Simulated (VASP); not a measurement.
# BaTl2 (P6_3/mmc) in VASP: single point with r2SCAN

Aim: the single point of BaTl2 with r2SCAN.

All numbers are computed with VASP 6.6.1; they aren't measurements. Logs are shortened: lines on timing, memory, paths and dates and some standing lists are left out, and cuts for length are marked.

### 1 The crystal as given

The structure is hexagonal, space group P6_3/mmc (No. 194). The conventional cell has a = 5.294 Å, b = 5.294 Å, c = 8.628 Å, α = 90.00°, β = 90.00°, γ = 120.00°. Around Ba (site symmetry -6m2) lie 12 Tl at 3.53 to 3.98 Å. Around Tl (site symmetry 3m) lie 4 Tl at 3.16 to 3.52 Å and 3 Ba at 3.53 Å.

The cell comes from a database or a generator and needn't be the stable form of this composition.

### 2 Single point, r2SCAN

File POSCAR:

```
BaTl2
1.0
    5.2941074630      0.0000000000      0.0000000000
   -2.6470537315      4.5848315533      0.0000000000
    0.0000000000      0.0000000000      8.6283393200
Ba Tl
2 4
Direct
    0.0000000000      0.0000000000      0.2500000000
    0.0000000000      0.0000000000      0.7500000000
    0.3333333300      0.6666666700      0.4537343500
    0.6666666700      0.3333333300      0.9537343500
    0.6666666700      0.3333333300      0.5462656500
    0.3333333300      0.6666666700      0.0462656500
```

File INCAR.step1:

```
PREC = Accurate
ENCUT = 520
ISMEAR = 0
SIGMA = 0.1
LREAL = F
LASPH = T
NELM = 100
NBANDS = 45
GGA = PE
ALGO = Normal
EDIFF = 1E-4
LWAVE = T
LCHARG = F
```

File INCAR.step2:

```
PREC = Accurate
ENCUT = 520
EDIFF = 1E-6
ISMEAR = 0
SIGMA = 0.1
LREAL = F
LASPH = T
NELM = 100
ALGO = Normal
ISIF = 2
LWAVE = F
LCHARG = F
METAGGA = R2SCAN
LMIXTAU = T
NBANDS = 45
ISTART = 1
```

File KPOINTS:

```
regular mesh
0
Gamma
  6 6 2
```

Potentials or basis: VASP PAW PBE potentials, release 64 (Ba_sv, Tl_d).

Command:

```sh
> cat potpaw_PBE.64/Ba_sv/POTCAR potpaw_PBE.64/Tl_d/POTCAR > POTCAR
> cp INCAR.step1 INCAR
> mpirun -np 1 vasp_std > vasp.out
> cp INCAR.step2 INCAR
> mpirun -np 1 vasp_std > vasp.out
```

OUTCAR:

```text
PREC = Accurate
   ENCUT = 520
   EDIFF = 1E-6
   ISMEAR = 0
   LREAL = F
   LASPH = T
   NELM = 100
   ISIF = 2
   METAGGA = R2SCAN
   ISTART = 1

 ion  position               nearest neighbor table
   1  0.000  0.000  0.250-   3 3.53   6 3.53   3 3.53   6 3.53   3 3.53   6 3.53   5 3.98   4 3.98
                             4 3.98   5 3.98   4 3.98   5 3.98   2 4.31   2 4.31
   2  0.000  0.000  0.750-   4 3.53   5 3.53   4 3.53   5 3.53   4 3.53   5 3.53   3 3.98   6 3.98
                             3 3.98   6 3.98   3 3.98   6 3.98   1 4.31   1 4.31
   3  0.333  0.667  0.454-   5 3.16   5 3.16   5 3.16   6 3.52   1 3.53   1 3.53   1 3.53   2 3.98
                             2 3.98   2 3.98
   4  0.667  0.333  0.954-   6 3.16   6 3.16   6 3.16   5 3.52   2 3.53   2 3.53   2 3.53   1 3.98
                             1 3.98   1 3.98
   5  0.667  0.333  0.546-   3 3.16   3 3.16   3 3.16   4 3.52   2 3.53   2 3.53   2 3.53   1 3.98
                             1 3.98   1 3.98
   6  0.333  0.667  0.046-   4 3.16   4 3.16   4 3.16   3 3.52   1 3.53   1 3.53   1 3.53   2 3.98
                             2 3.98   2 3.98

  LATTYP: Found a hexagonal cell.
 ALAT       =     5.2941074630
 C/A-ratio  =     1.6298005623

  Lattice vectors:

 A1 = (   5.2941074630,   0.0000000000,   0.0000000000)
 A2 = (  -2.6470537315,   4.5848315533,   0.0000000000)
 A3 = (   0.0000000000,   0.0000000000,   8.6283393200)

Analysis of symmetry for initial positions (statically):
=====================================================================
 Subroutine PRICEL returns:
 Original cell was already a primitive cell.

 Routine SETGRP: Setting up the symmetry group for a
 hexagonal supercell.

 Subroutine GETGRP returns: Found 24 space group operations
 (whereof 12 operations were pure point group operations)
 out of a pool of 24 trial point group operations.

The static configuration has the point symmetry D_3d.
 The point group associated with its full space group is D_6h.

Analysis of symmetry for dynamics (positions and initial velocities):
=====================================================================
 Subroutine PRICEL returns:
 Original cell was already a primitive cell.

 Routine SETGRP: Setting up the symmetry group for a
 hexagonal supercell.

 Subroutine GETGRP returns: Found 24 space group operations
 (whereof 12 operations were pure point group operations)
 out of a pool of 24 trial point group operations.

The dynamic configuration has the point symmetry D_3d.
 The point group associated with its full space group is D_6h.

 Subroutine INISYM returns: Found 24 space group operations
 (whereof 12 operations are pure point group operations),
 and found     1 'primitive' translations

----------------------------------------------------------------------------------------

                                     Primitive cell

  volume of cell :     209.4322

  direct lattice vectors                    reciprocal lattice vectors
     5.294107463  0.000000000  0.000000000     0.188889252  0.109055261  0.000000000
    -2.647053731  4.584831553  0.000000000     0.000000000  0.218110521  0.000000000
     0.000000000  0.000000000  8.628339320     0.000000000  0.000000000  0.115897157

  length of vectors
     5.294107463  5.294107463  8.628339320     0.218110521  0.218110521  0.115897157

  position of ions in fractional coordinates (direct lattice)
     0.000000000  0.000000000  0.250000000
     0.000000000  0.000000000  0.750000000
     0.333333330  0.666666670  0.453734350
     0.666666670  0.333333330  0.953734350
     0.666666670  0.333333330  0.546265650
     0.333333330  0.666666670  0.046265650

  ion indices of the primitive-cell ions
   primitive index   ion index
                 1           1
                 2           2
                 3           3
                 4           4
                 5           5
                 6           6

----------------------------------------------------------------------------------------

 KPOINTS: regular mesh

Automatic generation of k-mesh.
 Grid dimensions read from file:
 generate k-points for:    6    6    2

 Generating k-lattice:

  Cartesian coordinates                     Fractional coordinates (reciprocal lattice)
     0.031481542  0.018175877  0.000000000     0.166666667  0.000000000  0.000000000
     0.000000000  0.036351754  0.000000000     0.000000000  0.166666667  0.000000000
     0.000000000  0.000000000  0.057948579     0.000000000  0.000000000  0.500000000

  Length of vectors
     0.036351754  0.036351754  0.057948579

  Shift w.r.t. Gamma in fractional coordinates (k-lattice)
     0.000000000  0.000000000  0.000000000

 Subroutine IBZKPT returns following result:
 ===========================================

 Found     14 irreducible k-points:

 Following reciprocal coordinates:
            Coordinates               Weight
  0.000000  0.000000  0.000000      1.000000
  0.166667 -0.000000  0.000000      6.000000
  0.333333 -0.000000  0.000000      6.000000
  0.500000 -0.000000  0.000000      3.000000
  0.166667  0.166667  0.000000      6.000000
  0.333333  0.166667  0.000000     12.000000
  0.333333  0.333333  0.000000      2.000000
  0.000000  0.000000  0.500000      1.000000
  0.166667 -0.000000  0.500000      6.000000
  0.333333 -0.000000  0.500000      6.000000
  0.500000 -0.000000  0.500000      3.000000
  0.166667  0.166667  0.500000      6.000000
  0.333333  0.166667  0.500000     12.000000
  0.333333  0.333333  0.500000      2.000000
   k-points           NKPTS =     14   k-points in BZ     NKDIM =     14   number of bands    NBANDS=     45
   number of dos      NEDOS =    301   number of ions     NIONS =      6
   total plane-waves  NPLWV = 102400
   dimension x,y,z NGX =    40 NGY =   40 NGZ =   64
   dimension x,y,z NGXF=    80 NGYF=   80 NGZF=  128
   ions per type =               2   4
   NGX,Y,Z   is equivalent  to a cutoff of  12.56, 12.56, 12.33 a.u.
   NGXF,Y,Z  is equivalent  to a cutoff of  25.12, 25.12, 24.66 a.u.
 SYSTEM =  unknown system
   PREC   = accura    normal or accurate (medium, high low for compatibility)
   ISTART =      1    job   : 0-new  1-cont  2-samecut
   ICHARG =      0    charge: 1-file 2-atom 10-const
   ISPIN  =      1    spin polarized calculation?
   LNONCOLLINEAR =      F non collinear calculations
   LSORBIT =      F    spin-orbit coupling
   LASPH  =      T    aspherical Exc in radial PAW
   ENCUT  =  520.0 eV  38.22 Ry    6.18 a.u.   9.84  9.84 16.04*2*pi/ulx,y,z
   NELM   =    100;   NELMIN=  2; NELMDL=  0     # of ELM steps
   EDIFF  = 0.1E-05   stopping-criterion for ELM
   LREAL  =      F    real-space projection
   EDIFFG = 0.1E-04   stopping-criterion for IOM
   NSW    =      0    number of steps for IOM
   IBRION =     -1    ionic relax: 0-MD 1-quasi-New 2-CG
   NFREE  =      0    steps in history (QN), initial steepest desc. (CG)
   ISIF   =      2    stress and relaxation
   ISYM   =      2    0-nonsym 1-usesym 2-fastsym
   POTIM  = 0.5000    time-step for ionic-motion
   TEBEG  =    0.0;   TEEND  =   0.0 temperature during run
   PSTRESS=    0.0 pullay stress
   NELECT =      72.0000    total number of electrons
   NUPDOWN=      -1.0000    fix difference up-down
   EMIN   =  10.00;   EMAX   =-10.00  energy-range for DOS
   EFERMI =   0.00;   METHOD = LEGACY
   ISMEAR =     0;   SIGMA  =   0.10  broadening in eV -4-tet -1-fermi 0-gaus
   EFERMI_NEDOS =   21; number of points for ismear=-14 and -15
   IALGO  =     38    algorithm
   IMIX   =      4    mixing-type and parameters
     AMIX     =   0.40;   BMIX     =  1.00
     AMIX_MAG =   1.60;   BMIX_MAG =  1.00
  volume/ion in A,a.u.               =      34.91       235.55
  Fermi-wavevector in a.u.,A,eV,Ry     =   1.146845  2.167222 17.895095  1.315252
  Thomas-Fermi vector in A             =   2.283527
   LORBIT       =      0    0 simple, 1 ext, 2 COOP (PROOUT), +10 PAW based schemes
   METAGGA = R2SCAN    functional components
   LHFCALC =     F    Hartree Fock is set to
   AEXX    =    0.0000 exact exchange contribution
   IVDW    =     0    specifies the selected vdW correction
   LEPSILON=     F    determine dielectric tensor
   LRPA    =     F    only Hartree local field effects (RPA)
 non-spin polarized calculation
 Gauss-broadening in eV      SIGMA  =   0.10
  energy-cutoff  :      520.00
  volume of cell :      209.43
 maximum number of plane-waves:      5664
 NGX is ok and might be reduce to    40
   NGX = 19   NGY = 19   NGZ = 33

 number of electron      71.9999995 magnetization

 Free energy of the ion-electron system (eV)
  ---------------------------------------------------
  ext. energy  EPLUGINS =         0.00000000
  ---------------------------------------------------
  free energy    TOTEN  =      -268.63935191 eV

  energy without entropy =     -268.63640690  energy(sigma->0) =     -268.63787941

 E-fermi :   4.6507     XC(G=0):  -9.8725

 val. band max:        4.5822877127   @ k =   0.1667  -0.0000   0.0000
 cond. band min:       4.9814602458   @ k =   0.1667  -0.0000   0.0000
 fundamental gap:      0.3991725331
 Fermi energy:         4.6506968449

 k-point     1 :       0.0000    0.0000    0.0000
  band No.  band energies     occupation
      1     -24.7311      2.00000
      2     -24.7075      2.00000
      3      -9.8897      2.00000
      4      -9.5911      2.00000
      5      -9.5911      2.00000
      6      -9.5445      2.00000
[... 37 lines left out ...]
     44       7.1987      0.00000
     45       8.6349      0.00000

 k-point     2 :       0.1667   -0.0000    0.0000
  band No.  band energies     occupation
      1     -24.7301      2.00000
      2     -24.7068      2.00000
      3      -9.8727      2.00000
      4      -9.6240      2.00000
      5      -9.5912      2.00000
      6      -9.5574      2.00000
[... 568 lines left out ...]
 k-point    14 :       0.3333    0.3333    0.5000
  band No.  band energies     occupation
      1     -24.7153      2.00000
      2     -24.7153      2.00000
      3      -9.6500      2.00000
      4      -9.6500      2.00000
      5      -9.6275      2.00000
      6      -9.6275      2.00000
[... 37 lines left out ...]
     44       8.1366      0.00000
     45       8.8541      0.00000

------------------------ aborting loop because EDIFF is reached ----------------------------------------

  FORCE on cell =-STRESS in cart. coord.  units (eV):
  Direction    XX          YY          ZZ          XY          YZ          ZX
  --------------------------------------------------------------------------------------
  -------------------------------------------------------------------------------------
  Total        0.0705897      0.0705897     -0.1778979      0.0000000      0.0000000      0.0000000
  in kB        0.5400181      0.5400181     -1.3609369      0.0000000      0.0000000      0.0000000
  external PRESSURE =      -0.0936336 kB  Pullay stress =       0.0000000 kB

 VOLUME and BASIS-vectors are now :
 -----------------------------------------------------------------------------
  energy-cutoff  :      520.00
  volume of cell :      209.43
      direct lattice vectors                 reciprocal lattice vectors
     5.294107463  0.000000000  0.000000000     0.188889252  0.109055261  0.000000000
    -2.647053731  4.584831553  0.000000000     0.000000000  0.218110521  0.000000000
     0.000000000  0.000000000  8.628339320     0.000000000  0.000000000  0.115897157

 POSITION                                       TOTAL-FORCE (eV/Angst)
 -----------------------------------------------------------------------------------
      0.00000      0.00000      2.15708         0.000000      0.000000      0.000000
      0.00000      0.00000      6.47125         0.000000      0.000000      0.000000
     -0.00000      3.05655      3.91497        -0.000000      0.000000      0.016759
      2.64705      1.52828      8.22914         0.000000     -0.000000      0.016759
      2.64705      1.52828      4.71337         0.000000     -0.000000     -0.016759
     -0.00000      3.05655      0.39920        -0.000000      0.000000     -0.016759
 -----------------------------------------------------------------------------------
    total drift:                               -0.000000     -0.000000     -0.000000

  FREE ENERGIE OF THE ION-ELECTRON SYSTEM (eV)
  ---------------------------------------------------
  free  energy   TOTEN  =      -268.6393519124 eV

  energy  without entropy=     -268.6364069046  energy(sigma->0) =     -268.63787941
```

It took 6.7 min on 1 thread of Intel Xeon Platinum 8488C (Sapphire Rapids), shared host; peak memory 0.4 GiB.

Results:

| Property | Result |
| --- | --- |
| Free energy | -268.6394 eV |
| Pressure | 0.0 GPa |
| Largest force | 0.017 eV/Å |
| Band gap on the k mesh | none (metal or under the smearing width) |

Forces in eV/Å, atoms in the order of the input:
```
Ba   0.000  0.000  0.000
Ba   0.000  0.000  0.000
Tl   0.000  0.000  0.017
Tl   0.000  0.000  0.017
Tl   0.000  0.000 -0.017
Tl   0.000  0.000 -0.017
```

Caveat: the k mesh is coarse (spacing up to 0.36 Å⁻¹), so the values aren't converged; the PAW data sets were made with another functional, which shifts forces and pressure a little.
